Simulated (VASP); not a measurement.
# GaP: quasiparticle gap against share of exact exchange, fitted and tested on a withheld row

System: GaP, 1 Ga and 1 P in the cell, space group F-43m. Cell as run: a = 3.854, b = 3.854, c = 3.854 Å, angles 60.0, 60.0, 60.0°, 2 atoms. From the study “Quasiparticle energies of GaP in VASP”.

Method: GW series: G0W0 on PBE, G0W0 on HSE with 0.08 exact exchange, G0W0 on HSE with 0.16 exact exchange, G0W0 on HSE with 0.25 exact exchange, G0W0 on HSE with 0.33 exact exchange, G0W0 on HSE with 0.42 exact exchange, G0W0 on HSE with 0.50 exact exchange; plane waves and PAW (VASP 6.6.1). In Ga_d_GW the d shell is in the valence without all the semicore s and p states of the same shell; those stay frozen in the core, and how far that moves the GW gap wasn't tested here. Spin-orbit coupling is left out; with Ga in the cell it can split or shift band edges, by an amount that depends on which atoms form them and isn't tested here.

G0W0 on a 6x6x6 mesh.

Results; the value marked ? is withheld:

```csv
share of exact exchange,quasiparticle gap (eV)
0,2.1294
0.08,?
0.16,2.3217
0.25,2.4299
0.33,2.5283
0.42,2.6390
0.5,2.7360
```

Q: Fit the rows given and predict the quasiparticle gap at share of exact exchange = 0.08.

**Law.** To first order the levels move in proportion to the share of exact exchange, so the gap is fitted as a straight line in it. In symbols, E_g = c0 + c1 a, with quasiparticle gap in eV.

**Fit.** Least squares on 6 rows: the means are 0.276667 for a and 2.46405 for the value; the sums about the means are Sxx = 0.164133 and Sxy = 0.199343. So c1 = Sxy/Sxx = 1.21452 and c0 = 2.46405 − c1 × 0.276667 = 2.12803.

```csv
share of exact exchange,a,computed,fit,computed − fit
0,0,2.1294,2.12803,0.00137
0.16,0.16,2.3217,2.32235,-0.00065
0.25,0.25,2.4299,2.43166,-0.00176
0.33,0.33,2.5283,2.52882,-0.00052
0.42,0.42,2.6390,2.63813,0.00087
0.5,0.5,2.7360,2.73529,0.00071
```

The slope is 0.121 eV for each 0.1 of exact exchange.

**Prediction.** At share of exact exchange = 0.08, a = 0.08, so the law predicts 2.22519 eV. The computed value is 2.2259 eV, 0.00071 above the prediction (under 0.1 % of it). The row lies between fitted rows, so this is an interpolation. The miss is smaller than the rms residual of the fit, 0.00108.

Wall times in the study that this comes from, which may hold more runs than are used here (VASP, PBE, GaP, 2 atoms, k-mesh 6×6×6, cutoff 430 eV), all on 8 MPI ranks of AMD EPYC 9R45 (Zen 5), shared host:

| run | bands | screening cutoff | wall time |
| --- | --- | --- | --- |
| SCF and bands | – | – | 5 s |
| empty bands | – | – | 4.8 s |
| G0W0 | 128 | 120 eV | 1.8 min |
| SCF | – | – | 1.8 s |

Each time is that of one step. Some steps read the files of earlier runs, which need not all be listed here.

[Lines on the potential files, build, host, timing and source positions are cut from VASP's logs without a mark.]

[Logs are printed without paths, hosts, clocks, repeated set-up lines and the standing remarks that a program may print on its own settings, such as how far it seeks lower states.]

[Hosts, paths, dates, database ids (printed as entryN), source tags and the programs' standing remarks are cut or masked in the printed files.]

[Pressures printed for these runs are not shown converged in the cutoff: they can be off by several GPa and have the wrong sign.]

[In band tables of VASP the shares of atoms and orbitals are scaled to a sum of 1 inside the atoms' spheres.]
